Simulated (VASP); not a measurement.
# CuPd (Pm-3m) in VASP: notebook

CuPd is run at these levels: r2SCAN; tasks: relaxation of the atoms.

Everything below comes from runs of VASP 6.6.1. Logs are shortened: lines on timing, memory, paths and dates and some standing lists are left out, and cuts for length are marked.

**1. The cell of the first run**

The structure is cubic, space group Pm-3m (No. 221). Conventional cell: a = 2.982 Å, b = 2.982 Å, c = 2.982 Å, α = 90.00°, β = 90.00°, γ = 90.00°. Within 3.4 Å of Cu (site symmetry m-3m) lie 8 Pd at 2.58 Å and 6 Cu at 2.98 Å. Within 3.4 Å of Pd (site symmetry m-3m) lie 8 Cu at 2.58 Å and 6 Pd at 2.98 Å.

**2. Relaxation of the atoms, r2SCAN**

Contents of POSCAR:

```
CuPd
1.0
    2.9823074100      0.0000000000      0.0000000000
    0.0000000000      2.9823074100      0.0000000000
    0.0000000000      0.0000000000      2.9823074100
Cu Pd
1 1
Direct
    0.0000000000      0.0000000000      0.0000000000
    0.5000000000      0.5000000000      0.5000000000
```

Contents of INCAR.step1:

```
ALGO     = Normal         # electronic algorithm
EDIFF    = 1E-4           # SCF threshold, eV
ENCUT    = 520            # plane-wave cutoff, eV
GGA      = PE             # functional
ISMEAR   = -1             # smearing method
LASPH    = True           # aspherical terms in the spheres
LCHARG   = False          # write CHGCAR
LREAL    = False          # projectors in reciprocal space
LWAVE    = True           # write WAVECAR
NELM     = 60             # most SCF steps
PREC     = Accurate       # precision mode
SIGMA    = 0.1            # smearing width, eV
```

Contents of INCAR.step2:

```
ALGO     = Normal         # electronic algorithm
EDIFF    = 1E-6           # SCF threshold, eV
EDIFFG   = -0.01          # ionic threshold
ENCUT    = 520            # plane-wave cutoff, eV
IBRION   = 2              # ionic algorithm
ISIF     = 2              # what is computed and relaxed
ISMEAR   = -1             # smearing method
ISTART   = 1            
LASPH    = True           # aspherical terms in the spheres
LCHARG   = False          # write CHGCAR
LMIXTAU  = True         
LREAL    = False          # projectors in reciprocal space
LWAVE    = False          # write WAVECAR
METAGGA  = R2SCAN         # meta-GGA
NELM     = 60             # most SCF steps
NSW      = 50             # ionic steps
PREC     = Accurate       # precision mode
SIGMA    = 0.1            # smearing width, eV
```

Contents of KPOINTS:

```
k-points
0
Gamma
  11 11 11
```

Potentials or basis: VASP PAW PBE potentials, release 64 (Cu, Pd).

The run is started by

```
> cat potpaw_PBE.64/Cu/POTCAR potpaw_PBE.64/Pd/POTCAR > POTCAR
> cp INCAR.step1 INCAR
> mpirun -np 1 vasp_std > vasp.out
> cp INCAR.step2 INCAR
> mpirun -np 1 vasp_std > vasp.out
```

OUTCAR:

```text
EDIFF = 1E-6
   EDIFFG = -0.01
   ENCUT = 520
   IBRION = 2
   ISIF = 2
   ISMEAR = -1
   ISTART = 1
   LASPH = True
   LREAL = False
   METAGGA = R2SCAN
   NELM = 60
   NSW = 50
   PREC = Accurate

 ion  position               nearest neighbor table
   1  0.000  0.000  0.000-   2 2.58   2 2.58   2 2.58   2 2.58   2 2.58   2 2.58   2 2.58   2 2.58

   2  0.500  0.500  0.500-   1 2.58   1 2.58   1 2.58   1 2.58   1 2.58   1 2.58   1 2.58   1 2.58

  LATTYP: Found a simple cubic cell.
 ALAT       =     2.9823074100

  Lattice vectors:

 A1 = (   2.9823074100,   0.0000000000,   0.0000000000)
 A2 = (   0.0000000000,   2.9823074100,   0.0000000000)
 A3 = (   0.0000000000,   0.0000000000,   2.9823074100)

Analysis of symmetry for initial positions (statically):
=====================================================================
 Subroutine PRICEL returns:
 Original cell was already a primitive cell.

 Routine SETGRP: Setting up the symmetry group for a
 simple cubic supercell.

 Subroutine GETGRP returns: Found 48 space group operations
 (whereof 48 operations were pure point group operations)
 out of a pool of 48 trial point group operations.

The static configuration has the point symmetry O_h .

Analysis of symmetry for dynamics (positions and initial velocities):
=====================================================================
 Subroutine PRICEL returns:
 Original cell was already a primitive cell.

 Routine SETGRP: Setting up the symmetry group for a
 simple cubic supercell.

 Subroutine GETGRP returns: Found 48 space group operations
 (whereof 48 operations were pure point group operations)
 out of a pool of 48 trial point group operations.

The dynamic configuration has the point symmetry O_h .

 Subroutine INISYM returns: Found 48 space group operations
 (whereof 48 operations are pure point group operations),
 and found     1 'primitive' translations

----------------------------------------------------------------------------------------

                                     Primitive cell

  volume of cell :      26.5251

  direct lattice vectors                    reciprocal lattice vectors
     2.982307410  0.000000000  0.000000000     0.335310839  0.000000000  0.000000000
     0.000000000  2.982307410  0.000000000     0.000000000  0.335310839  0.000000000
     0.000000000  0.000000000  2.982307410     0.000000000  0.000000000  0.335310839

  length of vectors
     2.982307410  2.982307410  2.982307410     0.335310839  0.335310839  0.335310839

  position of ions in fractional coordinates (direct lattice)
     0.000000000  0.000000000  0.000000000
     0.500000000  0.500000000  0.500000000

  ion indices of the primitive-cell ions
   primitive index   ion index
                 1           1
                 2           2

----------------------------------------------------------------------------------------

 KPOINTS: k-points

Automatic generation of k-mesh.
 Grid dimensions read from file:
 generate k-points for:   11   11   11

 Generating k-lattice:

  Cartesian coordinates                     Fractional coordinates (reciprocal lattice)
     0.030482804  0.000000000  0.000000000     0.090909091  0.000000000  0.000000000
     0.000000000  0.030482804  0.000000000     0.000000000  0.090909091  0.000000000
     0.000000000  0.000000000  0.030482804     0.000000000  0.000000000  0.090909091

  Length of vectors
     0.030482804  0.030482804  0.030482804

  Shift w.r.t. Gamma in fractional coordinates (k-lattice)
     0.000000000  0.000000000  0.000000000

 Subroutine IBZKPT returns following result:
 ===========================================

 Found     56 irreducible k-points:

 Following reciprocal coordinates:
            Coordinates               Weight
  0.000000  0.000000  0.000000      1.000000
  0.090909  0.000000  0.000000      6.000000
  0.181818  0.000000  0.000000      6.000000
  0.272727  0.000000  0.000000      6.000000
  0.363636  0.000000  0.000000      6.000000
  0.454545  0.000000  0.000000      6.000000
[... 16 lines left out ...]
  0.181818  0.090909  0.090909     24.000000
  0.272727  0.090909  0.090909     24.000000
 [... further k-points ...]
   k-points           NKPTS =     56   k-points in BZ     NKDIM =     56   number of bands    NBANDS=     14
   number of dos      NEDOS =    301   number of ions     NIONS =      2
   total plane-waves  NPLWV =  13824
   dimension x,y,z NGX =    24 NGY =   24 NGZ =   24
   dimension x,y,z NGXF=    48 NGYF=   48 NGZF=   48
   ions per type =               1   1
   NGX,Y,Z   is equivalent  to a cutoff of  13.38, 13.38, 13.38 a.u.
   NGXF,Y,Z  is equivalent  to a cutoff of  26.76, 26.76, 26.76 a.u.
 SYSTEM =  unknown system
   PREC   = accura    normal or accurate (medium, high low for compatibility)
   ISTART =      1    job   : 0-new  1-cont  2-samecut
   ICHARG =      0    charge: 1-file 2-atom 10-const
   ISPIN  =      1    spin polarized calculation?
   LNONCOLLINEAR =      F non collinear calculations
   LSORBIT =      F    spin-orbit coupling
   LASPH  =      T    aspherical Exc in radial PAW
   ENCUT  =  520.0 eV  38.22 Ry    6.18 a.u.   5.55  5.55  5.55*2*pi/ulx,y,z
   NELM   =     60;   NELMIN=  2; NELMDL=  0     # of ELM steps
   EDIFF  = 0.1E-05   stopping-criterion for ELM
   LREAL  =      F    real-space projection
   EDIFFG = -.1E-01   stopping-criterion for IOM
   NSW    =     50    number of steps for IOM
   IBRION =      2    ionic relax: 0-MD 1-quasi-New 2-CG
   NFREE  =      1    steps in history (QN), initial steepest desc. (CG)
   ISIF   =      2    stress and relaxation
   ISYM   =      2    0-nonsym 1-usesym 2-fastsym
   POTIM  = 0.5000    time-step for ionic-motion
   TEBEG  =    0.0;   TEEND  =   0.0 temperature during run
   PSTRESS=    0.0 pullay stress
   NELECT =      21.0000    total number of electrons
   NUPDOWN=      -1.0000    fix difference up-down
   EMIN   =  10.00;   EMAX   =-10.00  energy-range for DOS
   EFERMI =   0.00;   METHOD = LEGACY
   ISMEAR =    -1;   SIGMA  =   0.10  broadening in eV -4-tet -1-fermi 0-gaus
   EFERMI_NEDOS =   21; number of points for ismear=-14 and -15
   IALGO  =     38    algorithm
   IMIX   =      4    mixing-type and parameters
     AMIX     =   0.40;   BMIX     =  1.00
     AMIX_MAG =   1.60;   BMIX_MAG =  1.00
  volume/ion in A,a.u.               =      13.26        89.50
  Fermi-wavevector in a.u.,A,eV,Ry     =   1.514475  2.861943 31.206804  2.293635
  Thomas-Fermi vector in A             =   2.624128
   LORBIT       =      0    0 simple, 1 ext, 2 COOP (PROOUT), +10 PAW based schemes
   METAGGA = R2SCAN    functional components
   LHFCALC =     F    Hartree Fock is set to
   AEXX    =    0.0000 exact exchange contribution
   IVDW    =     0    specifies the selected vdW correction
   LEPSILON=     F    determine dielectric tensor
   LRPA    =     F    only Hartree local field effects (RPA)
 conjugate gradient relaxation of ions
 non-spin polarized calculation
  energy-cutoff  :      520.00
  volume of cell :       26.53
 maximum number of plane-waves:       739
 NGX is ok and might be reduce to    24
   NGX = 11   NGY = 11   NGZ = 11

 number of electron      21.0000026 magnetization

 Free energy of the ion-electron system (eV)
  ---------------------------------------------------
  ext. energy  EPLUGINS =         0.00000000
  ---------------------------------------------------
  free energy    TOTEN  =       -34.05502153 eV

  energy without entropy =      -34.01371565  energy(sigma->0) =      -34.03436859

 E-fermi :   8.3202     XC(G=0): -13.9321

 val. band max:        8.2649574383   @ k =   0.4545   0.1818   0.0909
 cond. band min:       8.3705212144   @ k =   0.3636   0.3636   0.0909
 fundamental gap:      0.1055637761
 Fermi energy:         8.3202434214

 k-point     1 :       0.0000    0.0000    0.0000
  band No.  band energies     occupation
      1       0.3300      2.00000
      2       3.5526      2.00000
      3       3.5526      2.00000
      4       5.7446      2.00000
      5       5.7446      2.00000
      6       5.7446      2.00000
      7       7.0660      1.99999
      8       7.0660      1.99999
      9       8.0965      1.80708
     10       8.0965      1.80708
     11       8.0965      1.80708
     12      17.7822      0.00000
     13      17.7822      0.00000
     14      17.7822      0.00000

 k-point     2 :       0.0909    0.0000    0.0000
  band No.  band energies     occupation
      1       0.4955      2.00000
      2       3.6180      2.00000
      3       3.6374      2.00000
      4       5.7430      2.00000
      5       5.7430      2.00000
      6       5.7873      2.00000
      7       6.9996      2.00000
      8       7.0926      1.99999
      9       7.9482      1.95270
     10       7.9482      1.95270
     11       8.0497      1.87465
     12      16.7736      0.00000
     13      18.1165      0.00000
     14      18.1165      0.00000

 k-point     3 :       0.1818    0.0000    0.0000
  band No.  band energies     occupation
      1       0.9772      2.00000
      2       3.8089      2.00000
      3       3.8657      2.00000
      4       5.7453      2.00000
      5       5.7453      2.00000
      6       5.9117      2.00000
      7       6.8057      2.00000
      8       7.1686      1.99998
      9       7.5716      1.99888
     10       7.5716      1.99888
     11       7.9143      1.96606
     12      14.7501      0.00000
     13      19.0469      0.00000
     14      19.0469      0.00000
[... 324 lines left out ...]
 k-point    23 :       0.1818    0.0909    0.0909
  band No.  band energies     occupation
      1       1.2827      2.00000
      2       3.9481      2.00000
      3       4.0070      2.00000
      4       5.5603      2.00000
      5       5.6219      2.00000
      6       6.2524      2.00000
      7       6.8723      2.00000
      8       6.9529      2.00000
      9       7.1092      1.99999
     10       7.5877      1.99868
     11       7.9851      1.93228
     12      15.2488      0.00000
     13      18.1217      0.00000
     14      18.2018      0.00000

 k-point    24 :       0.2727    0.0909    0.0909
  band No.  band energies     occupation
      1       1.9936      2.00000
      2       4.2169      2.00000
      3       4.2846      2.00000
      4       5.5375      2.00000
      5       5.5806      2.00000
      6       6.4349      2.00000
      7       6.5936      2.00000
      8       6.6513      2.00000
      9       7.1415      1.99998
     10       7.2416      1.99996
     11       7.8836      1.97492
     12      13.0826      0.00000
     13      19.2859      0.00000
     14      19.3153      0.00000

 [... further k-points ...]

------------------------ aborting loop because EDIFF is reached ----------------------------------------

  FORCE on cell =-STRESS in cart. coord.  units (eV):
  Direction    XX          YY          ZZ          XY          YZ          ZX
  --------------------------------------------------------------------------------------
  -------------------------------------------------------------------------------------
  Total        0.0696240      0.0696240      0.0696240      0.0000000     -0.0000000      0.0000000
  in kB        4.2054483      4.2054483      4.2054483      0.0000000     -0.0000000      0.0000000
  external PRESSURE =       4.2054483 kB  Pullay stress =       0.0000000 kB

 VOLUME and BASIS-vectors are now :
 -----------------------------------------------------------------------------
  energy-cutoff  :      520.00
  volume of cell :       26.53
      direct lattice vectors                 reciprocal lattice vectors
     2.982307410  0.000000000  0.000000000     0.335310839  0.000000000  0.000000000
     0.000000000  2.982307410  0.000000000     0.000000000  0.335310839  0.000000000
     0.000000000  0.000000000  2.982307410     0.000000000  0.000000000  0.335310839

 POSITION                                       TOTAL-FORCE (eV/Angst)
 -----------------------------------------------------------------------------------
      0.00000      0.00000      0.00000         0.000000      0.000000      0.000000
      1.49115      1.49115      1.49115         0.000000      0.000000      0.000000
 -----------------------------------------------------------------------------------
    total drift:                                0.000000      0.000000     -0.000000

  FREE ENERGIE OF THE ION-ELECTRON SYSTEM (eV)
  ---------------------------------------------------
  free  energy   TOTEN  =       -34.0550215325 eV

  energy  without entropy=      -34.0137156519  energy(sigma->0) =      -34.03436859

 reached required accuracy - stopping structural energy minimisation
```

It took 57 s on 1 thread of Oxide Virtual Turin-like, shared host; peak memory 0.13 GiB.

What came out:

```
Free energy             : -34.0550 eV
Pressure after relaxing : 0.4 GPa
Band gap on the k mesh  : zero (an odd number of electrons rules out a gap without spin polarisation)
```

Final structure:
```cif
data_structure
_symmetry_space_group_name_H-M 'P 1'
_symmetry_Int_Tables_number 1
_cell_length_a 2.9823
_cell_length_b 2.9823
_cell_length_c 2.9823
_cell_angle_alpha 90.000
_cell_angle_beta 90.000
_cell_angle_gamma 90.000
_cell_volume 26.53
loop_
_atom_site_label
_atom_site_type_symbol
_atom_site_fract_x
_atom_site_fract_y
_atom_site_fract_z
_atom_site_occupancy
Cu1 Cu 0.00000 0.00000 0.00000 1
Pd1 Pd 0.50000 0.50000 0.50000 1
```

Levels at points of the mesh, in eV from the Fermi level:
| k point | band 7 | band 8 | band 9 | band 10 | band 11 | band 12 | band 13 | band 14 |
| --- | --- | --- | --- | --- | --- | --- | --- | --- |
| (0.00, 0.00, 0.00) | -1.25 | -1.25 | -0.22 | -0.22 | -0.22 | 9.46 | 9.46 | 9.46 |

Caveat: the relaxation stopped at its first step, so nothing moved; the PAW data sets were made with another functional, which shifts forces and pressure a little.

[end of part 1 of 2]

The gap in the log of VASP goes by the Fermi energy; the results here count the filled bands.